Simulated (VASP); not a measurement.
Write the native input for VASP 6.6.1 that does the following.

```
Task                   : single point
Functional             : r2SCAN
Potentials or basis    : VASP PAW PBE potentials, release 64 (Ba_sv, Ti_sv, Bi_d, O)
Cutoff                 : 520 eV
k mesh                 : 10 × 10 × 6
Occupations            : gaussian, width 0.1 eV
Spin                   : collinear spin
Starting moments       : [0.0, 0.4, 0.4, 0.0, 0.0, 0.0] μB
Dipole correction      : no
Further INCAR settings : ALGO = Normal; EDIFF = 1e-06; NBANDS = 48
```

BaTi2Bi2O:

```
Ba Ti Bi O
1.0
     4.13597    0.00000    0.00000
     0.00000    4.13597    0.00000
     0.00000    0.00000    8.45446
Ba Ti Bi O
1 2 2 1
Direct
  0.50000 0.50000 0.50000
  0.00000 0.50000 0.00000
  0.50000 0.00000 0.00000
  0.00000 0.00000 0.24796
  0.00000 0.00000 0.75204
  0.50000 0.50000 0.00000
```

The input as run:

POSCAR

```
BaTi2Bi2O
1.0
    4.1359704234      0.0000000000      0.0000000000
    0.0000000000      4.1359704234      0.0000000000
    0.0000000000      0.0000000000      8.4544612259
Ba Ti Bi O
1 2 2 1
Direct
    0.5000000000      0.5000000000      0.5000000000
    0.0000000000      0.5000000000      0.0000000000
    0.5000000000      0.0000000000      0.0000000000
    0.0000000000      0.0000000000      0.2479597329
    0.0000000000      0.0000000000      0.7520402671
    0.5000000000      0.5000000000      0.0000000000
```

INCAR.step1

```
ALGO     = Normal         # electronic algorithm
EDIFF    = 1E-4           # SCF threshold, eV
ENCUT    = 520            # plane-wave cutoff, eV
GGA      = PE             # functional
ISMEAR   = 0              # smearing method
ISPIN    = 2              # spin polarisation
KPAR     = 8            
LASPH    = T              # aspherical terms in the spheres
LCHARG   = F              # write CHGCAR
LMAXMIX  = 4              # l up to which the mixer works
LREAL    = F              # projectors in reciprocal space
LWAVE    = T              # write WAVECAR
MAGMOM   = 0 0.4 0.4 0 0 0 # initial moments
NBANDS   = 48             # bands
NELM     = 150            # most SCF steps
PREC     = Accurate       # precision mode
SIGMA    = 0.1            # smearing width, eV
```

INCAR.step2

```
ALGO     = Normal         # electronic algorithm
EDIFF    = 1E-6           # SCF threshold, eV
ENCUT    = 520            # plane-wave cutoff, eV
ISIF     = 2              # what is computed and relaxed
ISMEAR   = 0              # smearing method
ISPIN    = 2              # spin polarisation
ISTART   = 1            
KPAR     = 8            
LASPH    = T              # aspherical terms in the spheres
LCHARG   = F              # write CHGCAR
LMAXMIX  = 4              # l up to which the mixer works
LMIXTAU  = T            
LORBIT   = 11             # projections on sites
LREAL    = F              # projectors in reciprocal space
LWAVE    = F              # write WAVECAR
MAGMOM   = 0 0.4 0.4 0 0 0 # initial moments
METAGGA  = R2SCAN         # meta-GGA
NBANDS   = 48             # bands
NELM     = 150            # most SCF steps
PREC     = Accurate       # precision mode
SIGMA    = 0.1            # smearing width, eV
```

KPOINTS

```
k-points
0
Gamma
  10 10 6
```

Potentials or basis: VASP PAW PBE potentials, release 64 (Ba_sv, Ti_sv, Bi_d, O).

Run with:

```console
$ cat potpaw_PBE.64/Ba_sv/POTCAR potpaw_PBE.64/Ti_sv/POTCAR potpaw_PBE.64/Bi_d/POTCAR potpaw_PBE.64/O/POTCAR > POTCAR
$ cp INCAR.step1 INCAR
$ mpirun -np 8 vasp_std > vasp.out
$ cp INCAR.step2 INCAR
$ mpirun -np 8 vasp_std > vasp.out
```

It gave:

| Item | Value |
| --- | --- |
| Pressure | -0.2 GPa |
| Largest force | 0.010 eV/Å |
| Band gap on the k mesh | zero (filled and empty bands overlap) |
| Net moment | 0.00 μB per cell |
| Valence electrons inside the program's atomic spheres | Ba 7.93; Ti 10.17; Bi 13.03; O 5.05 |

Caveat: the PAW data sets were made with another functional, which shifts forces and pressure a little; spin-orbit coupling is left out, which moves the levels of the heavy elements.

Wall time 15 min on 8 MPI ranks on AMD EPYC 9R14 (Zen 4), with other jobs on the host, peak memory 0.96 GiB a rank.
